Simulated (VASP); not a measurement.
# MnNi3 (Pm-3m) in VASP: a series of runs

MnNi3 is run at these levels: r2SCAN; tasks: single point.

Program: VASP 6.6.1. These are calculated values, not measurements. Logs are shortened: lines on timing, memory, paths and dates and some standing lists are left out, and cuts for length are marked.

## 1. The cell of the first run

It takes space group Pm-3m (No. 221, cubic). Conventional cell: a = 3.656 Å, b = 3.656 Å, c = 3.656 Å, α = 90.00°, β = 90.00°, γ = 90.00°. Mn (site symmetry m-3m) has 12 Ni at 2.58 Å within 3.4 Å. Ni (site symmetry 4/mmm) has 4 Mn at 2.58 Å and 8 Ni at 2.58 Å within 3.4 Å.

## 2. Single point, r2SCAN, collinear spin, ferromagnetic start (equal strain along all axes, cell held: +3.0 %)

POSCAR

```
MnNi3
1.0
    3.6555831313      0.0000000000      0.0000000000
    0.0000000000      3.6555831313      0.0000000000
    0.0000000000      0.0000000000      3.6555831313
Mn Ni
1 3
Direct
    0.0000000000      0.0000000000      0.0000000000
    0.0000000000      0.5000000000      0.5000000000
    0.5000000000      0.0000000000      0.5000000000
    0.5000000000      0.5000000000      0.0000000000
```

INCAR.step1

```
PREC = Accurate ; ENCUT = 520
ISMEAR = 0 ; SIGMA = 0.1
LREAL = F ; LASPH = T
NELM = 150 ; ISPIN = 2
MAGMOM = 3.9 0.82 0.82 0.82 ; LMAXMIX = 4
NBANDS = 34 ; GGA = PE
ALGO = Normal ; EDIFF = 1E-4
LWAVE = T ; LCHARG = F
```

INCAR.step2

```
PREC = Accurate ; ENCUT = 520
EDIFF = 1E-6 ; ISMEAR = 0
SIGMA = 0.1 ; LREAL = F
LASPH = T ; NELM = 150
ALGO = Normal ; ISIF = 2
LWAVE = F ; LCHARG = F
ISPIN = 2 ; MAGMOM = 3.9 0.82 0.82 0.82
LORBIT = 11 ; LMAXMIX = 4
METAGGA = R2SCAN ; LMIXTAU = T
NBANDS = 34 ; ISTART = 1
```

KPOINTS

```
Automatic mesh
0
Gamma
  14 14 14
```

Potentials or basis: VASP PAW PBE potentials, release 64 (Mn_pv, Ni).

Run with:

```
$ cat potpaw_PBE.64/Mn_pv/POTCAR potpaw_PBE.64/Ni/POTCAR > POTCAR
$ cp INCAR.step1 INCAR
$ mpirun -np 1 vasp_std > vasp.out
$ cp INCAR.step2 INCAR
$ mpirun -np 1 vasp_std > vasp.out
```

OUTCAR:

```text
PREC = Accurate
   ENCUT = 520
   EDIFF = 1E-6
   ISMEAR = 0
   LREAL = F
   LASPH = T
   NELM = 150
   ISIF = 2
   ISPIN = 2
   LORBIT = 11
   METAGGA = R2SCAN
   ISTART = 1

 ion  position               nearest neighbor table
   1  0.000  0.000  0.000-   2 2.58   3 2.58   4 2.58   2 2.58   3 2.58   2 2.58   4 2.58   2 2.58
                             3 2.58   4 2.58   3 2.58   4 2.58
   2  0.000  0.500  0.500-   1 2.58   3 2.58   4 2.58   1 2.58   4 2.58   1 2.58   3 2.58   1 2.58
                             3 2.58   4 2.58   4 2.58   3 2.58
   3  0.500  0.000  0.500-   1 2.58   2 2.58   4 2.58   1 2.58   4 2.58   2 2.58   4 2.58   4 2.58
                             1 2.58   2 2.58   1 2.58   2 2.58
   4  0.500  0.500  0.000-   1 2.58   2 2.58   3 2.58   2 2.58   3 2.58   1 2.58   3 2.58   3 2.58
                             1 2.58   2 2.58   2 2.58   1 2.58

  LATTYP: Found a simple cubic cell.
 ALAT       =     3.6555831313

  Lattice vectors:

 A1 = (   3.6555831313,   0.0000000000,   0.0000000000)
 A2 = (   0.0000000000,   3.6555831313,   0.0000000000)
 A3 = (   0.0000000000,   0.0000000000,   3.6555831313)

Analysis of symmetry for initial positions (statically):
=====================================================================
 Subroutine PRICEL returns:
 Original cell was already a primitive cell.

 Routine SETGRP: Setting up the symmetry group for a
 simple cubic supercell.

 Subroutine GETGRP returns: Found 48 space group operations
 (whereof 48 operations were pure point group operations)
 out of a pool of 48 trial point group operations.

The static configuration has the point symmetry O_h .

Analysis of symmetry for dynamics (positions and initial velocities):
=====================================================================
 Subroutine PRICEL returns:
 Original cell was already a primitive cell.

 Routine SETGRP: Setting up the symmetry group for a
 simple cubic supercell.

 Subroutine GETGRP returns: Found 48 space group operations
 (whereof 48 operations were pure point group operations)
 out of a pool of 48 trial point group operations.

The dynamic configuration has the point symmetry O_h .

Analysis of structural, dynamic, and magnetic symmetry:
=====================================================================
 Subroutine PRICEL returns:
 Original cell was already a primitive cell.

 Routine SETGRP: Setting up the symmetry group for a
 simple cubic supercell.

 Subroutine GETGRP returns: Found 48 space group operations
 (whereof 48 operations were pure point group operations)
 out of a pool of 48 trial point group operations.

The overall configuration has the point symmetry O_h .

 Subroutine INISYM returns: Found 48 space group operations
 (whereof 48 operations are pure point group operations),
 and found     1 'primitive' translations

----------------------------------------------------------------------------------------

                                     Primitive cell

  volume of cell :      48.8506

  direct lattice vectors                    reciprocal lattice vectors
     3.655583131  0.000000000  0.000000000     0.273554167  0.000000000  0.000000000
     0.000000000  3.655583131  0.000000000     0.000000000  0.273554167  0.000000000
     0.000000000  0.000000000  3.655583131     0.000000000  0.000000000  0.273554167

  length of vectors
     3.655583131  3.655583131  3.655583131     0.273554167  0.273554167  0.273554167

  position of ions in fractional coordinates (direct lattice)
     0.000000000  0.000000000  0.000000000
     0.000000000  0.500000000  0.500000000
     0.500000000  0.000000000  0.500000000
     0.500000000  0.500000000  0.000000000

  ion indices of the primitive-cell ions
   primitive index   ion index
                 1           1
                 2           2
                 3           3
                 4           4

----------------------------------------------------------------------------------------

 KPOINTS: Automatic mesh

Automatic generation of k-mesh.
 Grid dimensions read from file:
 generate k-points for:   14   14   14

 Generating k-lattice:

  Cartesian coordinates                     Fractional coordinates (reciprocal lattice)
     0.019539583  0.000000000  0.000000000     0.071428571  0.000000000  0.000000000
     0.000000000  0.019539583  0.000000000     0.000000000  0.071428571  0.000000000
     0.000000000  0.000000000  0.019539583     0.000000000  0.000000000  0.071428571

  Length of vectors
     0.019539583  0.019539583  0.019539583

  Shift w.r.t. Gamma in fractional coordinates (k-lattice)
     0.000000000  0.000000000  0.000000000

 Subroutine IBZKPT returns following result:
 ===========================================

 Found    120 irreducible k-points:

 Following reciprocal coordinates:
            Coordinates               Weight
  0.000000  0.000000  0.000000      1.000000
  0.071429  0.000000  0.000000      6.000000
  0.142857  0.000000  0.000000      6.000000
  0.214286  0.000000  0.000000      6.000000
  0.285714  0.000000  0.000000      6.000000
  0.357143  0.000000  0.000000      6.000000
[... 16 lines left out ...]
  0.285714  0.214286  0.000000     24.000000
  0.357143  0.214286  0.000000     24.000000
 [... further k-points ...]
   k-points           NKPTS =    120   k-points in BZ     NKDIM =    120   number of bands    NBANDS=     34
   number of dos      NEDOS =    301   number of ions     NIONS =      4
   total plane-waves  NPLWV =  21952
   dimension x,y,z NGX =    28 NGY =   28 NGZ =   28
   dimension x,y,z NGXF=    56 NGYF=   56 NGZF=   56
   ions per type =               1   3
   NGX,Y,Z   is equivalent  to a cutoff of  12.73, 12.73, 12.73 a.u.
   NGXF,Y,Z  is equivalent  to a cutoff of  25.47, 25.47, 25.47 a.u.
 SYSTEM =  unknown system
   PREC   = accura    normal or accurate (medium, high low for compatibility)
   ISTART =      1    job   : 0-new  1-cont  2-samecut
   ICHARG =      0    charge: 1-file 2-atom 10-const
   ISPIN  =      2    spin polarized calculation?
   LNONCOLLINEAR =      F non collinear calculations
   LSORBIT =      F    spin-orbit coupling
   LASPH  =      T    aspherical Exc in radial PAW
   ENCUT  =  520.0 eV  38.22 Ry    6.18 a.u.   6.80  6.80  6.80*2*pi/ulx,y,z
   NELM   =    150;   NELMIN=  2; NELMDL=  0     # of ELM steps
   EDIFF  = 0.1E-05   stopping-criterion for ELM
   LREAL  =      F    real-space projection
   EDIFFG = 0.1E-04   stopping-criterion for IOM
   NSW    =      0    number of steps for IOM
   IBRION =     -1    ionic relax: 0-MD 1-quasi-New 2-CG
   NFREE  =      0    steps in history (QN), initial steepest desc. (CG)
   ISIF   =      2    stress and relaxation
   ISYM   =      2    0-nonsym 1-usesym 2-fastsym
   POTIM  = 0.5000    time-step for ionic-motion
   TEBEG  =    0.0;   TEEND  =   0.0 temperature during run
   PSTRESS=    0.0 pullay stress
   NELECT =      43.0000    total number of electrons
   NUPDOWN=      -1.0000    fix difference up-down
   EMIN   =  10.00;   EMAX   =-10.00  energy-range for DOS
   EFERMI =   0.00;   METHOD = LEGACY
   ISMEAR =     0;   SIGMA  =   0.10  broadening in eV -4-tet -1-fermi 0-gaus
   EFERMI_NEDOS =   21; number of points for ismear=-14 and -15
   IALGO  =     38    algorithm
   IMIX   =      4    mixing-type and parameters
     AMIX     =   0.40;   BMIX     =  1.00
     AMIX_MAG =   1.60;   BMIX_MAG =  1.00
  volume/ion in A,a.u.               =      12.21        82.42
  Fermi-wavevector in a.u.,A,eV,Ry     =   1.568945  2.964876 33.491933  2.461588
  Thomas-Fermi vector in A             =   2.670901
   LORBIT       =     11    0 simple, 1 ext, 2 COOP (PROOUT), +10 PAW based schemes
   METAGGA = R2SCAN    functional components
   LHFCALC =     F    Hartree Fock is set to
   AEXX    =    0.0000 exact exchange contribution
   IVDW    =     0    specifies the selected vdW correction
   LEPSILON=     F    determine dielectric tensor
   LRPA    =     F    only Hartree local field effects (RPA)
 spin polarized calculation
 Gauss-broadening in eV      SIGMA  =   0.10
  energy-cutoff  :      520.00
  volume of cell :       48.85
 maximum number of plane-waves:      1357
 NGX is ok and might be reduce to    28
   NGX = 13   NGY = 13   NGZ = 13

 number of electron      42.9999984 magnetization       5.7244919

 Free energy of the ion-electron system (eV)
  ---------------------------------------------------
  ext. energy  EPLUGINS =         0.00000000
  ---------------------------------------------------
  free energy    TOTEN  =       -51.29662531 eV

  energy without entropy =      -51.28656022  energy(sigma->0) =      -51.29159277

 E-fermi :   8.0374     XC(G=0): -13.8253

 val. band max:        8.0360799505   @ k =   0.2857   0.2143   0.1429
 cond. band min:       8.0427508945   @ k =   0.2857   0.2143   0.0000
 fundamental gap:      0.0066709440
 Fermi energy:         8.0374132888

 spin component 1

 k-point     1 :       0.0000    0.0000    0.0000
  band No.  band energies     occupation
      1     -43.7675      1.00000
      2     -43.7675      1.00000
      3     -43.7675      1.00000
      4      -0.4932      1.00000
      5       3.1713      1.00000
      6       3.1713      1.00000
[... 853 lines left out ...]
     32      21.3350      0.00000
     33      21.8698      0.00000

 [... further k-points ...]

 spin component 2

 k-point     1 :       0.0000    0.0000    0.0000
  band No.  band energies     occupation
      1     -38.4810      1.00000
      2     -38.4810      1.00000
      3     -38.4810      1.00000
      4      -0.7433      1.00000
      5       4.2198      1.00000
      6       4.5049      1.00000
[... 853 lines left out ...]
     32      21.8735      0.00000
     33      22.4272      0.00000

 [... further k-points ...]

 [bands above 33 left out]

------------------------ aborting loop because EDIFF is reached ----------------------------------------

  FORCE on cell =-STRESS in cart. coord.  units (eV):
  Direction    XX          YY          ZZ          XY          YZ          ZX
  --------------------------------------------------------------------------------------
  -------------------------------------------------------------------------------------
  Total       -4.0320447     -4.0320447     -4.0320447     -0.0000000     -0.0000000      0.0000000
  in kB     -132.2409412   -132.2409412   -132.2409412     -0.0000000     -0.0000000      0.0000000
  external PRESSURE =    -132.2409412 kB  Pullay stress =       0.0000000 kB

 VOLUME and BASIS-vectors are now :
 -----------------------------------------------------------------------------
  energy-cutoff  :      520.00
  volume of cell :       48.85
      direct lattice vectors                 reciprocal lattice vectors
     3.655583131  0.000000000  0.000000000     0.273554167  0.000000000  0.000000000
     0.000000000  3.655583131  0.000000000     0.000000000  0.273554167  0.000000000
     0.000000000  0.000000000  3.655583131     0.000000000  0.000000000  0.273554167

 POSITION                                       TOTAL-FORCE (eV/Angst)
 -----------------------------------------------------------------------------------
      0.00000      0.00000      0.00000         0.000000      0.000000      0.000000
      0.00000      1.82779      1.82779         0.000000      0.000000      0.000000
      1.82779      0.00000      1.82779         0.000000      0.000000      0.000000
      1.82779      1.82779      0.00000         0.000000      0.000000      0.000000
 -----------------------------------------------------------------------------------
    total drift:                                0.000000      0.000000      0.000000

  FREE ENERGIE OF THE ION-ELECTRON SYSTEM (eV)
  ---------------------------------------------------
  free  energy   TOTEN  =       -51.2966253123 eV

  energy  without entropy=      -51.2865602188  energy(sigma->0) =      -51.29159277

 total charge

# of ion       s       p       d       tot
------------------------------------------
    1        0.361   6.261   4.944  11.566
    2        0.492   0.463   8.297   9.252
    3        0.492   0.463   8.297   9.252
    4        0.492   0.463   8.297   9.252
--------------------------------------------------
tot          1.837   7.650  29.836  39.323

 magnetization (x)

# of ion       s       p       d       tot
------------------------------------------
    1        0.018   0.010   3.731   3.759
    2       -0.030  -0.064   0.784   0.689
    3       -0.030  -0.064   0.784   0.689
    4       -0.030  -0.064   0.784   0.689
--------------------------------------------------
tot         -0.072  -0.183   6.083   5.828
```

Wall time 12 min (1 thread of Oxide Virtual Turin-like, shared host); peak memory 0.37 GiB.

Results:

```
Free energy                                           : -51.2966 eV
Pressure                                              : -13.2 GPa
Net moment                                            : 5.72 μB per cell
Site moments                                          : Mn +3.76; Ni +0.69 μB
Valence electrons inside the program's atomic spheres : Mn 11.57; Ni 9.25
```

Caveat: the cell differs from its parent crystal (equal strain along all axes, cell held: +3.0 %); the cell stands under tension; the PAW data sets were made with another functional, which shifts forces and pressure a little.

## 3. Single point, r2SCAN, collinear spin, ferromagnetic start (equal strain along all axes, cell held: -1.0 %)

POSCAR

```
MnNi3
1.0
    3.5136187378      0.0000000000      0.0000000000
    0.0000000000      3.5136187378      0.0000000000
    0.0000000000      0.0000000000      3.5136187378
Mn Ni
1 3
Direct
    0.0000000000      0.0000000000      0.0000000000
    0.0000000000      0.5000000000      0.5000000000
    0.5000000000      0.0000000000      0.5000000000
    0.5000000000      0.5000000000      0.0000000000
```

INCAR.step1

```
ALGO = Normal ; EDIFF = 1E-4
ENCUT = 520 ; GGA = PE
ISMEAR = 0 ; ISPIN = 2
LASPH = True ; LCHARG = False
LMAXMIX = 4 ; LREAL = False
LWAVE = True ; MAGMOM = 3.9 0.82 0.82 0.82
NBANDS = 34 ; NELM = 150
PREC = Accurate ; SIGMA = 0.1
```

INCAR.step2

```
ALGO = Normal ; EDIFF = 1E-7
ENCUT = 520 ; ISIF = 2
ISMEAR = 0 ; ISPIN = 2
ISTART = 1 ; LASPH = True
LCHARG = True ; LELF = True
LMAXMIX = 4 ; LMIXTAU = True
LORBIT = 11 ; LREAL = False
LVHAR = True ; LWAVE = False
MAGMOM = 3.9 0.82 0.82 0.82 ; METAGGA = R2SCAN
NBANDS = 34 ; NELM = 150
PREC = Accurate ; SIGMA = 0.1
```

KPOINTS

```
k-points
0
Gamma
  14 14 14
```

Potentials or basis: VASP PAW PBE potentials, release 64 (Mn_pv, Ni).

Run with:

```
$ cat potpaw_PBE.64/Mn_pv/POTCAR potpaw_PBE.64/Ni/POTCAR > POTCAR
$ cp INCAR.step1 INCAR
$ mpirun -np 1 vasp_std > vasp.out
$ cp INCAR.step2 INCAR
$ mpirun -np 1 vasp_std > vasp.out
```

Wall time 46 min (1 thread of Oxide Virtual Turin-like, shared host); peak memory 0.35 GiB.

It converged, with:

- Free energy: -51.4488 eV
- Pressure: 6.3 GPa
- Net moment: 5.45 μB per cell
- Site moments: Mn +3.57; Ni +0.64 μB
- Valence electrons inside the program's atomic spheres: Mn 11.74; Ni 9.45

Levels at points of the mesh, in eV from the Fermi level:
Spin up:
```csv
k point,band 21,band 22,band 23,band 24,band 25,band 26,band 27,band 28
"(0.00, 0.00, 0.00)",-0.56,-0.19,-0.19,-0.19,2.71,2.71,2.71,9.84
"(0.50, 0.00, 0.00)",-1.41,-1.10,-1.09,-0.84,-0.19,8.29,8.29,8.36
"(0.50, 0.50, 0.00)",-1.52,-1.52,-1.46,0.81,0.81,1.44,1.50,11.84
"(0.50, 0.50, 0.50)",-0.55,-0.52,-0.52,-0.21,-0.21,-0.21,-0.21,6.21
```
Spin down:
```csv
k point,band 17,band 18,band 19,band 20,band 21,band 22
"(0.00, 0.00, 0.00)",0.81,0.81,0.81,2.57,2.57,2.57
"(0.50, 0.00, 0.00)",-0.74,-0.74,-0.26,0.81,1.57,1.57
"(0.50, 0.50, 0.00)",-1.14,-0.92,-0.84,-0.23,1.91,1.91
"(0.50, 0.50, 0.50)",-0.37,-0.37,-0.37,0.54,0.54,0.54
```

Caveat: the cell differs from its parent crystal (equal strain along all axes, cell held: -1.0 %); the cell stands under pressure; the PAW data sets were made with another functional, which shifts forces and pressure a little.
